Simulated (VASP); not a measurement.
YbB2:

```
Yb B
1.0
     3.25030    0.00000    0.00000
    -1.62515    2.81484    0.00000
     0.00000    0.00000    3.73150
Yb B
1 2
Direct
  0.00000 0.00000 0.00000
  0.33333 0.66667 0.50000
  0.66667 0.33333 0.50000
```

Base run:

```yaml
Program: VASP 6.6.1
Functional: PBE
Potentials_or_basis: VASP PAW PBE potentials, release 64 (Yb, B)
Cutoff: 520 eV
k_mesh: 10 × 10 × 7
Occupations: methfessel-paxton, width 0.05 eV
Spin: no spin polarisation
```

Its results: band gap on the k mesh none (metal or under the smearing width); pressure 2.5 GPa.

Question: The run is repeated on the same cell with these changes: occupations from methfessel-paxton, width 0.05 eV to methfessel-paxton, width 0.3 eV; further incar settings from ALGO = Normal; EDIFF = 1e-07; NBANDS = 22 to ALGO = Normal; EDIFF = 1e-06; NBANDS = 22. What comes out?

Answer: Band gap on the k mesh none (metal or under the smearing width); pressure 1.7 GPa.

Caveats: without U or exact exchange the f levels are misplaced, which can close gaps and shift moments and volumes.

Of two timed runs behind this (PBE single point; inputs of 3 atoms), the shorter took 1.8 min of wall time and the longer 2 min, on one MPI rank of Intel Xeon Platinum 8259CL (Skylake/Cascade Lake). Launch command: `mpirun -np 1 vasp_std > vasp.out`. The hosts were shared with other jobs.
